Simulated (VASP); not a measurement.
**GW-BSE spectrum of AlAs**

What does the electron-hole attraction do to the spectrum of AlAs? The cell is of the zinc-blende type, one of the forms listed for this formula. The start is a cell from a database of measured crystal structures.

Program: VASP 6.6.1. Level of theory: LDA; plane waves and PAW (As_GW, Al_GW), in the first sound run; inputs show where later runs differ. Results are calculated unless marked as measured.

Report form: the programs' logs are mostly left out.

### Step 1. Starting point

The structure is cubic, space group F-43m (No. 216). The conventional cell has a = 5.661 Å, b = 5.661 Å, c = 5.661 Å, α = 90.00°, β = 90.00°, γ = 90.00°. As has 4 Al at 2.45 Å nearest. Al has 4 As at 2.45 Å nearest. Farther neighbours are not listed.

Coordinates:

```xyz
2
Lattice="0.0000 2.8304 2.8304 2.8304 0.0000 2.8304 2.8304 2.8304 0.0000" Properties=species:S:1:pos:R:3 pbc="T T T"
As    4.2456    4.2456    4.2456
Al    0.0000    0.0000    0.0000
```

### Step 2. Ground state

The orbitals come from a self-consistent LDA run. EDIFF is tight for accurate orbitals, and a narrow smearing avoids fractional occupations.

INCAR

```
SYSTEM = AlAs
PREC = Accurate
ENCUT = 300
EDIFF = 1E-08
NELM = 100
ISMEAR = 0
SIGMA = 0.01
LREAL = .FALSE.
ALGO = Normal
GGA = CA
NBANDS = 10
LORBIT = 11
LWAVE = .TRUE.
LCHARG = .FALSE.
KPAR = 8
```

POSCAR

```
AlAs
1.0
    0.0000000000      2.8304000000      2.8304000000
    2.8304000000      0.0000000000      2.8304000000
    2.8304000000      2.8304000000      0.0000000000
As Al
1 1
Direct
    0.7500000000      0.7500000000      0.7500000000
    0.0000000000      0.0000000000      0.0000000000
```

KPOINTS

```
Automatic mesh
0
Gamma
8 8 8
0 0 0
```

The projector-augmented-wave data sets are As_GW and Al_GW (LDA family, release 64).

On the command line:

```sh
mpirun -np 8 vasp_std
```

It took 1.2 s on 8 MPI ranks of Intel Xeon 6975P-C (Granite Rapids), shared host; peak memory 0.98 GiB.

The gap is read on the k-mesh alone, so it is an upper bound where the band edges lie off the mesh.

This step gave:

- free energy (TOTEN): -10.52 eV
- Fermi energy: 3.459 eV
- pressure: -1.015 GPa
- gap on the k-mesh: 1.340 eV
- least direct gap on the k-mesh: 1.873 eV

The cell has a gap of 1.34 eV on this mesh. Spin-orbit coupling is left out, which can shift or reorder these edges.

### Step 3. Empty bands

ALGO = Exact makes the empty bands from the converged ground state in one step. LOPTICS writes the k-derivatives of the orbitals (WAVEDER), which give the long-wavelength limit of the screening.

INCAR

```
SYSTEM = AlAs
PREC = Accurate
ENCUT = 300
ISMEAR = 0
SIGMA = 0.01
LREAL = .FALSE.
GGA = CA
NBANDS = 104
ALGO = Exact
NELM = 1
LWAVE = .TRUE.
LCHARG = .FALSE.
LOPTICS = .TRUE.
NEDOS = 1000
CSHIFT = 0.1
```

POSCAR is that of step 2.

KPOINTS is that of step 2.

On the command line:

```sh
mpirun -np 8 vasp_std
```

Wall time 2.8 s (8 MPI ranks); peak memory 1 GiB; 18 s of CPU time.

WAVECAR now holds 104 bands for 8 electrons. Its independent-particle dielectric tensor has xx, yy, zz = 10.9, 10.9, 10.9 on this mesh, which isn't tested for convergence in mesh or bands and lacks local fields.

### Step 4. G0W0

This step: G0W0 on LDA; plane waves and PAW (As_GW, Al_GW) (VASP 6.6.1).

One pass of GW corrects the levels to first order, with G and W from the starting orbitals. LWAVE keeps the quasiparticle levels in WAVECAR, and the W files hold the screened interaction for the next step.

INCAR

```
SYSTEM = AlAs
PREC = Accurate
ENCUT = 300
ISMEAR = 0
SIGMA = 0.01
LREAL = .FALSE.
GGA = CA
NBANDS = 104
ALGO = EVGW0
NELMGW = 1
ENCUTGW = 100
NOMEGA = 48
PRECFOCK = Fast
NBANDSGW = 16
LWAVE = .TRUE.
LCHARG = .FALSE.
```

POSCAR is that of step 3.

KPOINTS is that of step 3.

On the command line:

```sh
mpirun -np 8 vasp_std
```

Elapsed: 93 s, on 8 MPI ranks; peak memory 2.6 GiB; 12 min of CPU time.

This step gave:

| Item | Value |
| --- | --- |
| quasiparticle gap on the mesh | 1.913 eV |
| smallest direct quasiparticle gap on the mesh | 2.917 eV |
| gap of the starting orbitals on the mesh | 1.340 eV |

GW takes the gap from 1.340 to 1.913 eV. Spin-orbit coupling is left out. The value holds for 104 bands, ENCUTGW = 100 eV and this mesh, and isn't shown to be converged in them.

### Step 5. BSE, Tamm-Dancoff

This step: BSE on G0W0 on LDA; plane waves and PAW (As_GW, Al_GW) (VASP 6.6.1).

The Bethe-Salpeter equation adds the screened attraction of electron and hole to the quasiparticle pairs; ANTIRES = 0 leaves out the coupling to antiresonant pairs.

INCAR

```
SYSTEM = AlAs
PREC = Accurate
ENCUT = 300
ISMEAR = 0
SIGMA = 0.01
LREAL = .FALSE.
GGA = CA
NBANDS = 104
ALGO = BSE
NBANDSO = 4
NBANDSV = 2
OMEGAMAX = 25
NEDOS = 1000
CSHIFT = 0.1
PRECFOCK = Fast
LWAVE = .FALSE.
LCHARG = .FALSE.
ENCUTGW = 100
ANTIRES = 0
```

POSCAR is that of step 4.

KPOINTS is that of step 4.

On the command line:

```sh
mpirun -np 8 vasp_std
```

Wall time 24 s (8 MPI ranks); peak memory 3.2 GiB.

This step gave:

```yaml
lowest_excitation: 2.764 eV
```

The imaginary dielectric function, xx has structure finer than the step of the table below, so its rows give means over 0.5 eV, whole bins alone (the curve runs from 0 to 25 eV). Peaks (eV: height): 3.55: 37.7, 4.30: 44.3, 5.93: 11.1.

From 4 filled and 2 empty bands alone, without any pair above OMEGAMAX = 25 eV, so strength is missing wherever others contribute; lines are broadened by CSHIFT, which also makes the tail under the first line. Table of imaginary dielectric function, xx by photon energy; means over each step:

| photon energy (eV) | imaginary dielectric function, xx |
| --- | --- |
| 0.5 | 0.0491 |
| 1.0 | 0.110 |
| 1.5 | 0.202 |
| 2.0 | 0.394 |
| 2.5 | 1.70 |
| 3.0 | 3.42 |
| 3.5 | 20.1 |
| 4.0 | 17.6 |
| 4.5 | 31.0 |
| 5.0 | 7.67 |
| 5.5 | 7.20 |
| 6.0 | 8.72 |
| 6.5 | 4.81 |
| 7.0 | 2.60 |
| 7.5 | 1.59 |
| 8.0 | 1.25 |
| 8.5 | 0.766 |
| 9.0 | 0.874 |
| 9.5 | 0.360 |
| 10.0 | 0.211 |
| 10.5 | 0.155 |
| 11.0 | 0.172 |
| 11.5 | 0.0634 |
| 12.0 | 0.0587 |
| 12.5 | 0.0567 |
| 13.0 | 0.0791 |
| 13.5 | 0.137 |
| 14.0 | 0.0977 |
| 14.5 | 0.109 |
| 15.0 | 0.0875 |
| 15.5 | 0.0968 |
| 16.0 | 0.0642 |
| 16.5 | 0.0343 |
| 17.0 | 0.0138 |
| 17.5 | 0.00948 |
| 18.0 | 0.00805 |
| 18.5 | 0.00709 |
| 19.0 | 0.00636 |
| 19.5 | 0.00575 |
| 20.0 | 0.00524 |
| 20.5 | 0.00477 |
| 21.0 | 0.00438 |

Some of the lowest 40 states alone, with states under 2.5 meV apart joined, scaled to the strongest line shown. Lines of the exciton spectrum (strongest = 100):

```
position (eV)  lines merged  oscillator strength
        2.764             3                   13
        3.533             3                  100
        3.551             3                  0.0
        3.554             2                  0.0
        3.589             3                   12
```

The lowest excitation lies at 2.764 eV, -153 meV against the direct gap of these orbitals, a distance that this coarse mesh makes far too large. Peak heights aren't converged with the mesh, least of all at the onset.

### Step 6. Without the electron-hole attraction

This step: BSE on G0W0 on LDA, without the electron-hole attraction; plane waves and PAW (As_GW, Al_GW) (VASP 6.6.1).

LADDER = .FALSE. removes the attraction and keeps the local fields, which shows what the attraction does.

INCAR: that of step 5 with these lines changed.

```diff
@@ -19 +19,2 @@
 ANTIRES = 0
+LADDER = .FALSE.
```

POSCAR is that of step 5.

KPOINTS is that of step 5.

On the command line:

```sh
mpirun -np 8 vasp_std
```

Wall time 15 s (8 MPI ranks); peak memory 2.8 GiB; 2 min of CPU time.

Numbers from this step:

- lowest excitation: 2.919 eV

The imaginary dielectric function, xx has structure finer than the step of the table below, so its rows give means over 0.5 eV, whole bins alone (the curve runs from 0 to 25 eV). Peaks (eV: height): 3.80: 18.7, 4.93: 36.6, 6.56: 16.7.

From 4 filled and 2 empty bands alone, without any pair above OMEGAMAX = 25 eV, so strength is missing wherever others contribute; lines are broadened by CSHIFT, which also makes the tail under the first line. Imaginary dielectric function, xx against photon energy; means over each step:

photon energy (eV), imaginary dielectric function, xx and a bar:
```
      0.5        0.0 
      1.0        0.1 
      1.5        0.1 
      2.0        0.2 
      2.5        0.5 #
      3.0        1.9 ##
      3.5        5.0 ######
      4.0        9.4 ###########
      4.5       16.1 ###################
      5.0       25.3 ##############################
      5.5        8.0 #########
      6.0       11.9 ##############
      6.5       13.0 ###############
      7.0        7.5 #########
      7.5        3.4 ####
      8.0        2.6 ###
      8.5        1.5 ##
      9.0        1.6 ##
      9.5        1.3 ##
     10.0        0.7 #
     10.5        0.3 
     11.0        0.4 #
     11.5        0.1 
     12.0        0.1 
     12.5        0.1 
     13.0        0.1 
     13.5        0.1 
     14.0        0.1 
     14.5        0.1 
     15.0        0.1 
     15.5        0.1 
     16.0        0.2 
     16.5        0.1 
     17.0        0.0 
     17.5        0.0 
     18.0        0.0 
     18.5        0.0 
     19.0        0.0 
     19.5        0.0 
     20.0        0.0 
     20.5        0.0 
     21.0        0.0 
     21.5        0.0 
     22.0        0.0 
     22.5        0.0 
     23.0        0.0 
     23.5        0.0 
     24.0        0.0
```

The lowest excitation lies at 2.919 eV, +155 meV against the Tamm-Dancoff singlet. Peak heights aren't converged with the mesh, least of all at the onset.

### Step 7. Triplet excitons

This step: BSE on G0W0 on LDA, triplet excitons; plane waves and PAW (As_GW, Al_GW) (VASP 6.6.1).

Without the local-field term (LHARTREE = .FALSE.), which is the exchange between electron and hole, the same equation gives the triplet excitons, which light can't excite.

INCAR: that of step 6 with these lines changed.

```diff
@@ -19,2 +19,2 @@
 ANTIRES = 0
-LADDER = .FALSE.
+LHARTREE = .FALSE.
```

POSCAR is that of step 6.

KPOINTS is that of step 6.

On the command line:

```sh
mpirun -np 8 vasp_std
```

Wall time 17 s (8 MPI ranks); peak memory 3.2 GiB; 2.2 min of CPU time.

This step gave:

| Property | Result |
| --- | --- |
| lowest excitation | 2.760 eV |

The lowest excitation lies at 2.760 eV, -4 meV against the Tamm-Dancoff singlet.

### Step 8. Independent quasiparticles

This step: BSE on G0W0 on LDA, independent quasiparticles; plane waves and PAW (As_GW, Al_GW) (VASP 6.6.1).

With LADDER and LHARTREE off the pairs don't interact at all, so the lowest line must equal the direct gap.

INCAR: that of step 7 with these lines changed.

```diff
@@ -19,2 +19,3 @@
 ANTIRES = 0
+LADDER = .FALSE.
 LHARTREE = .FALSE.
```

POSCAR is that of step 7.

KPOINTS is that of step 7.

On the command line:

```sh
mpirun -np 8 vasp_std
```

Run time: 7.8 s. Hardware: 8 MPI ranks; peak memory 2.8 GiB.

This step gave:

```yaml
lowest_excitation: 2.917 eV
```

The imaginary dielectric function, xx has structure finer than the step of the table below, so its rows give means over 1 eV, whole bins alone (the curve runs from 0 to 25 eV). Peaks (eV: height): 3.8: 20.9, 4.8: 40.1, 6.1: 16.5.

From 4 filled and 2 empty bands alone, without any pair above OMEGAMAX = 25 eV, so strength is missing wherever others contribute; lines are broadened by CSHIFT, which also makes the tail under the first line. Imaginary dielectric function, xx against photon energy; means over each step:

```csv
photon energy (eV),"imaginary dielectric function, xx"
1,0.0755
2,0.246
3,1.75
4,11.2
5,22.6
6,11.7
7,5.18
8,1.53
9,0.898
10,0.310
11,0.167
12,0.0591
13,0.0497
14,0.0741
15,0.0597
16,0.0435
17,0.0156
18,0.00876
19,0.00702
20,0.00583
21,0.00491
22,0.00419
23,0.00361
```

The lowest excitation lies at 2.917 eV, +153 meV against the Tamm-Dancoff singlet. Peak heights aren't converged with the mesh, least of all at the onset.

### Step 9. Summary

This step: BSE on G0W0 on LDA; plane waves and PAW (VASP 6.6.1).

Derived from the runs above.

Cost is wall time times ranks on a shared host, for this step alone, without the steps before it. Excitations by level:

| level | first excitation (eV) | cost (core minutes) |
| --- | --- | --- |
| BSE, Tamm-Dancoff | 2.764 | 3.2 |
| without the electron-hole attraction | 2.919 | 2.03 |
| triplet excitons | 2.76 | 2.27 |
| independent quasiparticles | 2.917 | 1.04 |

### Step 10. Outcome

* BSE, Tamm-Dancoff: lowest vertical excitation 2.764 eV; direct gap 2.917 eV
* without the electron-hole attraction: lowest vertical excitation 2.919 eV; direct gap 2.917 eV
* triplet excitons: lowest vertical excitation 2.760 eV, dark by spin; direct gap 2.917 eV
* independent quasiparticles: lowest vertical excitation 2.917 eV; direct gap 2.917 eV

**Reading.** The Bethe-Salpeter equation puts the lowest vertical singlet excitation at 2.764 eV, 0.15 eV below the direct gap of 2.917 eV; the states within 10 meV of it carry 13 % of the strength of the strongest such group among the lowest 40 states. The attraction moves the centre of weight of eps2 xx over the computed range by -0.86 eV against the run without the attraction, a shift that holds the same mesh error. The lowest triplet lies 4 meV below the lowest singlet. The binding energy was not obtained: in a well-screened crystal the exciton spreads over many cells, and on this mesh its distance from the gap is set by the mesh and is far too large. On such a mesh the heights of single peaks aren't converged either. Bands, response cutoff and mesh of the GW step weren't tested in this session. Only vertical pairs enter; the least gap on the mesh is indirect, 1.913 eV, and its phonon-assisted absorption is absent. Only the bands set by NBANDSO and NBANDSV form pairs, and any pair above OMEGAMAX = 25 eV is dropped, so the spectrum is that of this window; the window can cut degenerate bands. Spin-orbit coupling is left out; with As in the cell it can split or shift band edges, by an amount that depends on which atoms form them and isn't tested here. Not tabulated here, as repeats of values shown or as unfit to read for their mesh, reference level or band range: eps2 curves (empty bands); eps1 curves and static values (BSE, empty bands, independent quasiparticles, without the electron-hole attraction); exciton binding energies (BSE, triplet excitons); line lists of runs without attraction (independent quasiparticles, without the electron-hole attraction).

[Lines on the potential files, build, host, timing and source positions are cut from VASP's logs without a mark.]

[Logs are printed without paths, hosts, clocks, repeated set-up lines and the standing remarks that a program may print on its own settings, such as how far it seeks lower states.]

[Hosts, paths, dates, database ids (printed as entryN), source tags and the programs' standing remarks are cut or masked in the printed files.]

[Pressures printed for these runs are not shown converged in the cutoff: they can be off by several GPa and have the wrong sign.]

[In band tables of VASP the shares of atoms and orbitals are scaled to a sum of 1 inside the atoms' spheres.]
